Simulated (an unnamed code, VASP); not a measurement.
# HfS2 in two plane-wave programs, part 2 of 2

One calculation is typed for both programs; each brings its own data sets. How far apart do they land? The cell is taken from a series of runs on this material, whose earlier steps may have relaxed, scaled, displaced or heated it; both programs get it as it stands.

VASP 6.6.1 and the unnamed code.

So far: The starting structure; VASP: zone-centre phonons, PBEsol.

**3. The unnamed code: zone-centre phonons, PBEsol**

Level of this step: the unnamed code beside VASP: Kohn-Sham DFT, plane waves, PBEsol (unnamed code).

The unnamed code runs on its PAW soft_1 files.

The same cell, functional and mesh now go to the unnamed code, which takes its cutoff from its data sets.

Input file input.yaml:

```yaml
crystal:
  lattice:
    - [3.5931522557, 0.0, 0.0]
    - [-1.7965761278, 3.1117611331, 0.0]
    - [0.0, 0.0, 5.9468138358]
  atoms:
    - { symbol: Hf, position: [0.0, 0.0, 0.0] }
    - { symbol: S, position: [0.6666666667, 0.3333333333, 0.7563176825] }
    - { symbol: S, position: [0.3333333333, 0.6666666667, 0.2436823175] }
kpoints:
  mp_grid: { grid: [9, 9, 4] }
hamiltonian:
  xc: pbesol
  pseudopotentials: { kind: paw, paw: { folder: soft_1 }, xc_functional: pbe }
scf:
  occupations: { method: fixed }
output:
  eigenvalues: true
phonons:
  method: fd
  supercell: [1, 1, 1]
  amplitude: 0.01
```

The run is started by

```sh
$ dft run input.yaml --threads 4 --pin off --max-ram 15360MiB --backend cpu --events-out ev --progress --plain --runs-dir out
```

Numbers of over 12 decimals in the logs are rounded to 6 here.

Log:

```text
Engine: dft, aarch64-unknown-linux-gnu
Pseudopotentials: kind: paw
Pseudopotential: Hf, paw, valence charge 26, recommended cutoff 420 eV (normal), soft_1/Hf.paw
Pseudopotential: S, paw, valence charge 6, recommended cutoff 420 eV (normal), soft_1/S.paw
Functional definition: PBEsol
  exchange = pbesol_x
  correlation = pbesol_c
Crystal: 3 atoms, lattice volume = 66.492 Å³
Basis set: ecut = 420 eV, 1291 PW (Γ), exchange–correlation on 50×50×80 points (8 copies of the dense FFT grid, shifted against one another)
Bands: 23, of which v1, the nominal top of the filled ones, is band 19 counted from 1 (18 counted from 0)
Symmetry: 12 space group operations
k-points: 43 of 324
Non-local potential: Hf, projectors of the file, l = 0: 3, l = 1: 2, l = 2: 2, l = 3: 3
Non-local potential: S, projectors of the file, l = 0: 2, l = 1: 2, l = 2: 1
PAW form: soft (Blöchl's): semilocal exchange-correlation on the pseudo side does not see the compensation charge
PAW frozen core: Hf, regenerated for the run's functional, and the local potential with it (the file was generated under x = pbe(κ = 0.804, μ = 0.219515), c = pbe(β = 0.066725))
PAW frozen core: S, regenerated for the run's functional, and the local potential with it (the file was generated under x = pbe(κ = 0.804, μ = 0.219515), c = pbe(β = 0.066725))
PAW one-centre angular grid: Hf, 590 points (default); XC on 64 Gauss nodes
PAW one-centre angular grid: S, 110 points (default); XC on 64 Gauss nodes
Initial density: superposition of atomic densities (chi_scale 0.1, normalization cell, long waves kept (reshape's long-wave potential 0.08 eV rms))
Initial wavefunctions: pseudopotential atomic-orbital guess
Functional: x = pbesol(κ = 0.804, μ = 0.123457), c = pbesol(β = 0.046)
SCF iter   1: F=—  HF=-17375.163532 eV  |F-HF|=—  |Δ(HF+E_count)|=         —  Δρ=6.37e-2  dr2=8.47e0  ethr=3.10e-3  ⟨swp⟩=4.7  Hψ=3915  notcnv=0  defer=78
preconditioner: auto → Resta (q_TF=auto, 2.485 Å⁻¹)  ε∞=5.1  [insulator: Δε(μ)=0.342 eV  Ē_g=12.357 eV  n_scr=22 (ndim 8)  ℏωp=24.9 eV  f_vac=0.027  ε∞_Penn≈5.1]
SCF iter   2: F=—  HF=-17373.564389 eV  |F-HF|=—  |Δ(HF+E_count)|=    1.60e0  Δρ=2.33e-2  dr2=6.17e-1  ethr=3.10e-3  ⟨swp⟩=3.3  Hψ=2463  notcnv=0  defer=70
SCF iter   3: F=—  HF=-17373.379462 eV  |F-HF|=—  |Δ(HF+E_count)|=   1.85e-1  Δρ=1.19e-2  dr2=1.41e-1  ethr=1.62e-3  ⟨swp⟩=2.0  Hψ=1720  notcnv=0  defer=80
SCF iter   4: F=—  HF=-17373.347681 eV  |F-HF|=—  |Δ(HF+E_count)|=   3.18e-2  Δρ=5.56e-3  dr2=2.26e-2  ethr=3.71e-4  ⟨swp⟩=2.0  Hψ=1898  notcnv=0  defer=80
SCF iter   5: F=—  HF=-17373.346706 eV  |F-HF|=—  |Δ(HF+E_count)|=   9.75e-4  Δρ=1.88e-3  dr2=2.63e-3  ethr=5.95e-5  ⟨swp⟩=2.0  Hψ=1711  notcnv=0  defer=83
SCF iter   6: F=—  HF=-17373.347677 eV  |F-HF|=—  |Δ(HF+E_count)|=   9.71e-4  Δρ=4.37e-4  dr2=1.76e-4  ethr=6.92e-6  ⟨swp⟩=2.0  Hψ=1687  notcnv=0  defer=83
SCF iter   7: F=—  HF=-17373.347910 eV  |F-HF|=—  |Δ(HF+E_count)|=   2.33e-4  Δρ=1.12e-4  dr2=1.68e-5  ethr=4.63e-7  ⟨swp⟩=2.0  Hψ=1811  notcnv=0  defer=62
SCF iter   8: F=—  HF=-17373.347927 eV  |F-HF|=—  |Δ(HF+E_count)|=   1.76e-5  Δρ=2.86e-5  dr2=5.91e-7  ethr=4.43e-8  ⟨swp⟩=2.0  Hψ=1631  notcnv=0  defer=32
SCF iter   9: F=—  HF=-17373.347930 eV  |F-HF|=—  |Δ(HF+E_count)|=   3.11e-6  Δρ=8.38e-6  dr2=6.24e-8  ethr=1.55e-9  ⟨swp⟩=2.0  Hψ=1793  notcnv=0  defer=9
SCF iter  10: F=—  HF=-17373.347930 eV  |F-HF|=—  |Δ(HF+E_count)|=   1.08e-7  Δρ=2.03e-6  dr2=4.01e-9  ethr=1.64e-10  ⟨swp⟩=2.0  Hψ=1631  notcnv=0  defer=9
[...]
SCF 1 converged in 11 iterations: F = -17373.347930 eV  dr2 = 7.58e-10
  greatest PAW one-centre occupation: 0.998 electrons in one spin orbital (limit 2), on the Hf atom at site 0 (counted from 0), in its partial waves of l = 0
Symmetry: 2 space group operations
k-points: 95 of 324 (time reversal used)
Initial density: handed on by an earlier stage of this run
Initial wavefunctions: those handed on with the density
[...]
preconditioner: auto → Resta (q_TF=auto, 2.485 Å⁻¹)  ε∞=5.5  [insulator: Δε(μ)=0.962 eV  Ē_g=11.695 eV  n_scr=22 (ndim 8)  ℏωp=24.9 eV  f_vac=0.070  ε∞_Penn≈5.5]
[...]
SCF 2 converged in 8 iterations: F = -17373.347532 eV  dr2 = 6.92e-11
[...]
preconditioner: auto → Resta (q_TF=auto, 2.485 Å⁻¹)  ε∞=5.6  [insulator: Δε(μ)=0.950 eV  Ē_g=11.693 eV  n_scr=22 (ndim 8)  ℏωp=24.9 eV  f_vac=0.070  ε∞_Penn≈5.6]
[...]
SCF iter   5: F=—  HF=-17373.347605 eV  |F-HF|=—  |Δ(HF+E_count)|=   1.35e-7  Δρ=8.53e-6  dr2=5.88e-8  ethr=7.64e-10  ⟨swp⟩=2.0  Hψ=3932  notcnv=0  defer=27
SCF iter   6: F=—  HF=-17373.347605 eV  |F-HF|=—  |Δ(HF+E_count)|=   4.08e-9  Δρ=2.92e-6  dr2=9.77e-9  ethr=1.55e-10  ⟨swp⟩=2.4  Hψ=3931  notcnv=0  defer=27
SCF iter   7: F=—  HF=-17373.347605 eV  |F-HF|=—  |Δ(HF+E_count)|=   3.43e-9  Δρ=7.18e-7  dr2=6.57e-10  ethr=2.57e-11  ⟨swp⟩=2.7  Hψ=3724  notcnv=0  defer=27
SCF iter   8: F=-17373.347605 eV  HF=-17373.347605 eV  |F-HF|=0.00e0  |Δ(HF+E_count)|=  3.86e-10  Δρ=2.02e-7  dr2=4.13e-11  ethr=1.00e-12  ⟨swp⟩=6.0  Hψ=9823  notcnv=0
SCF 3 converged in 8 iterations: F = -17373.347605 eV  dr2 = 4.13e-11
iter 1 solved again at ethr=1.38e-10 eV; its pass at ethr=3.10e-3 eV (dr2=5.26e-8 eV) is discarded
SCF iter   1: F=—  HF=-17373.347593 eV  |F-HF|=—  |Δ(HF+E_count)|=         —  Δρ=1.03e-5  dr2=6.66e-8  ethr=1.38e-10  ⟨swp⟩=4.0  Hψ=11483  notcnv=0  defer=95
preconditioner: auto → Resta (q_TF=auto, 2.485 Å⁻¹)  ε∞=5.5  [insulator: Δε(μ)=0.962 eV  Ē_g=11.697 eV  n_scr=22 (ndim 8)  ℏωp=24.9 eV  f_vac=0.071  ε∞_Penn≈5.5]
SCF iter   2: F=—  HF=-17373.347591 eV  |F-HF|=—  |Δ(HF+E_count)|=   1.96e-6  Δρ=5.79e-6  dr2=1.81e-8  ethr=1.38e-10  ⟨swp⟩=2.0  Hψ=3452  notcnv=0  defer=95
SCF iter   3: F=—  HF=-17373.347591 eV  |F-HF|=—  |Δ(HF+E_count)|=   2.26e-9  Δρ=1.46e-6  dr2=1.71e-9  ethr=4.77e-11  ⟨swp⟩=2.0  Hψ=3560  notcnv=0  defer=95
SCF iter   4: F=—  HF=-17373.347591 eV  |F-HF|=—  |Δ(HF+E_count)|=  9.50e-10  Δρ=6.01e-7  dr2=1.75e-10  ethr=4.50e-12  ⟨swp⟩=2.0  Hψ=3960  notcnv=0  defer=95
SCF iter   5: F=-17373.347591 eV  HF=-17373.347591 eV  |F-HF|=2.18e-11  |Δ(HF+E_count)|=  3.64e-12  Δρ=2.33e-7  dr2=2.84e-11  ethr=1.00e-12  ⟨swp⟩=5.0  Hψ=9311  notcnv=0
SCF 4 converged in 5 iterations: F = -17373.347591 eV  dr2 = 2.84e-11
SCF converged after 11 iterations
Free energy (F): -17373.347930 eV
Harris-Foulkes:  -17373.347930 eV  (|F-HF|=2.40e-10)
Internal energy: -17373.347930 eV  (E = F + TS)
E sigma→0 (E₀):  -17373.347930 eV
Fermi energy:    8.439650 eV
--- Per-component energies (eV) ---
  E_band       = -229.795190
  E_kinetic    = 616.979636
  E_local      = -9558.067152  (includes V_loc(G=0)·N_el)
  E_nonlocal   = 137.265449
  E_hartree    = 4537.683283
  E_xc         = -440.157673
  E_vxc        = -419.158883  (∫ρ·V_xc dr)
  E_paw        = -8761.493361  (= ΣΔE_a)
  E_vpaw       = -82.182855  (= ΣTr[D̂ρ^β])
  E_aug_tail   = 0.000090  (compensation charges beyond the density's cutoff)
  E_ewald      = -3906.933158
  E_core_change = 1.374955  (= ΣΔE_core)
  E_smearing   = -0.000000  (= −TS)
  E_closure    = 0.000000  (closes the sum)
  Σ components = -17373.347930   (vs F -17373.347930, Δ=0.00e0)
--- Forces (eV/Å), atoms counted from 1 ---
  atom   1  Hf    -0.00000000     0.00000000     0.00000000
  atom   2  S      0.00000000     0.00000000    -0.00036539
  atom   3  S     -0.00000000    -0.00000000     0.00036539
  max |Σ_I F_I| component: 9.25e-18 eV/Å
--- Band table (eV; the first three rows and the last of 43) ---
  k-point 0: bands = [... 15 lower, 5.6636, 8.4045, 8.4391, 8.4391, 10.3797, 10.3797, 10.9368, 13.8838]
  k-point 1: bands = [... 15 lower, 5.6810, 7.5214, 8.3777, 8.3777, 10.3602, 10.3602, 11.1772, 14.0828]
  k-point 2: bands = [... 15 lower, 5.6989, 6.5687, 8.3175, 8.3175, 10.3404, 10.3404, 11.2844, 14.2951]
  k-point 42: bands = [... 15 lower, 4.6486, 6.2082, 6.5678, 6.5678, 11.2262, 11.7451, 11.7451, 14.7420]
--- Phonons: 3 displaced members + reference (amplitude 0.01 Å, Σ member SCF iterations 21) ---
  symmetry images taken by strict's conditions (phonons.symmetry_images: auto; settled by no image being taken that strict refuses)
  ASR residual: 1.250e-3 → 0.000e0 eV/Å²; symmetrization residual: 7.973e-4 eV/Å²
  largest component of a force at the reference: 3.7e-4 eV/Å
  ASR residual per site (eV/Å²): 1.25e-3 6.46e-4 6.46e-4
  Γ frequencies (cm⁻¹): 0.00 0.00 0.00 150.13 150.13 257.51 257.51 304.64 323.43
  density of states and harmonic sums: on the 20×20×11 q-mesh, interpolated from the force constants of a 1×1×1 supercell (no non-analytic term)
  largest difference from the sums on the solved wave vectors: F 5.72e-1 eV, S 8.30e-4 and C_V 2.58e-4 eV/K
  zero-point energy: 0.103108 eV/cell   skipped modes (ω ≤ 0): 18, of them read as no rigid motion or as one in doubt: 15 (6.818e-3 modes/cell left out, lowest 0.00 cm⁻¹)   left out of the sums: 8.33e-4 of the cell's modes: C_V's classical limit lies that fraction below 3 k_B per atom; for a crystal, a wire or a layer, F and S can be off by more, and a phonons.interpolated_qmesh denser along its periods is the remedy for the sampling
```

The job ended after 13 s (4 threads of Arm Neoverse V1, shared host; peak memory 0.49 GiB).

The column dr2 measures how far the density is from self-consistency, as an energy; F and HF (Harris–Foulkes) agree once it is small.

**4. Differences**

Known differences besides the potentials themselves: fixed occupations in the unnamed code, narrow Gaussian smearing in VASP; the data sets hold 38 valence electrons in the unnamed code (on its PAW soft_1 files) and 22 in VASP; the cutoff is 420 eV in the unnamed code and 500 eV in VASP; the unnamed code makes its cores anew for this functional, VASP keeps those of its PBE data sets. Total energies have different zeros and are not compared.

Compared:

```csv
quantity,unnamed code,VASP,difference
optical mode 1 to 2 (cm⁻¹),150.1,149.2,+0.61 %
optical mode 3 to 4 (cm⁻¹),257.5,257.0,+0.21 %
optical mode 5 (cm⁻¹),304.6,305.7,-0.35 %
optical mode 6 (cm⁻¹),323.4,323.7,-0.08 %
```

Modes are paired by rising frequency, not by their patterns, so a pair may set unlike modes beside each other; they are those without the splitting of longitudinal modes.

**5. What came out**

```yaml
r_m_s_difference_of_the_optical_zone_centre_modes_each_program_s_sorted_by_frequency_zone_centre_phonons_pbesol: 0.76 cm⁻¹
difference_in_optical_mode_1_to_2_zone_centre_phonons_pbesol: +0.6 %
```

In words: The r.m.s. difference of the optical zone-centre modes, each program's sorted by frequency is 0.76 cm⁻¹ (zone-centre phonons, PBEsol). The data sets hold unlike numbers of valence electrons (38 in the unnamed code and 22 in VASP), so part of the differences may come from the potentials. Among the rows given in per cent, the largest difference of the zone-centre phonons, PBEsol pair is in optical mode 1 to 2, +0.6 %. How closely two codes agree says nothing of how well the functional describes the real material.

[Lines on the potential files, build, host, timing and source positions are cut from VASP's logs without a mark.]

[Logs are printed without paths, hosts, clocks, repeated set-up lines and the standing remarks that a program may print on its own settings, such as how far it seeks lower states.]

[Hosts, paths, dates, database ids (printed as entryN), source tags and the programs' standing remarks are cut or masked in the printed files.]

[VASP runs that did not converge can be left out without a line of their own.]
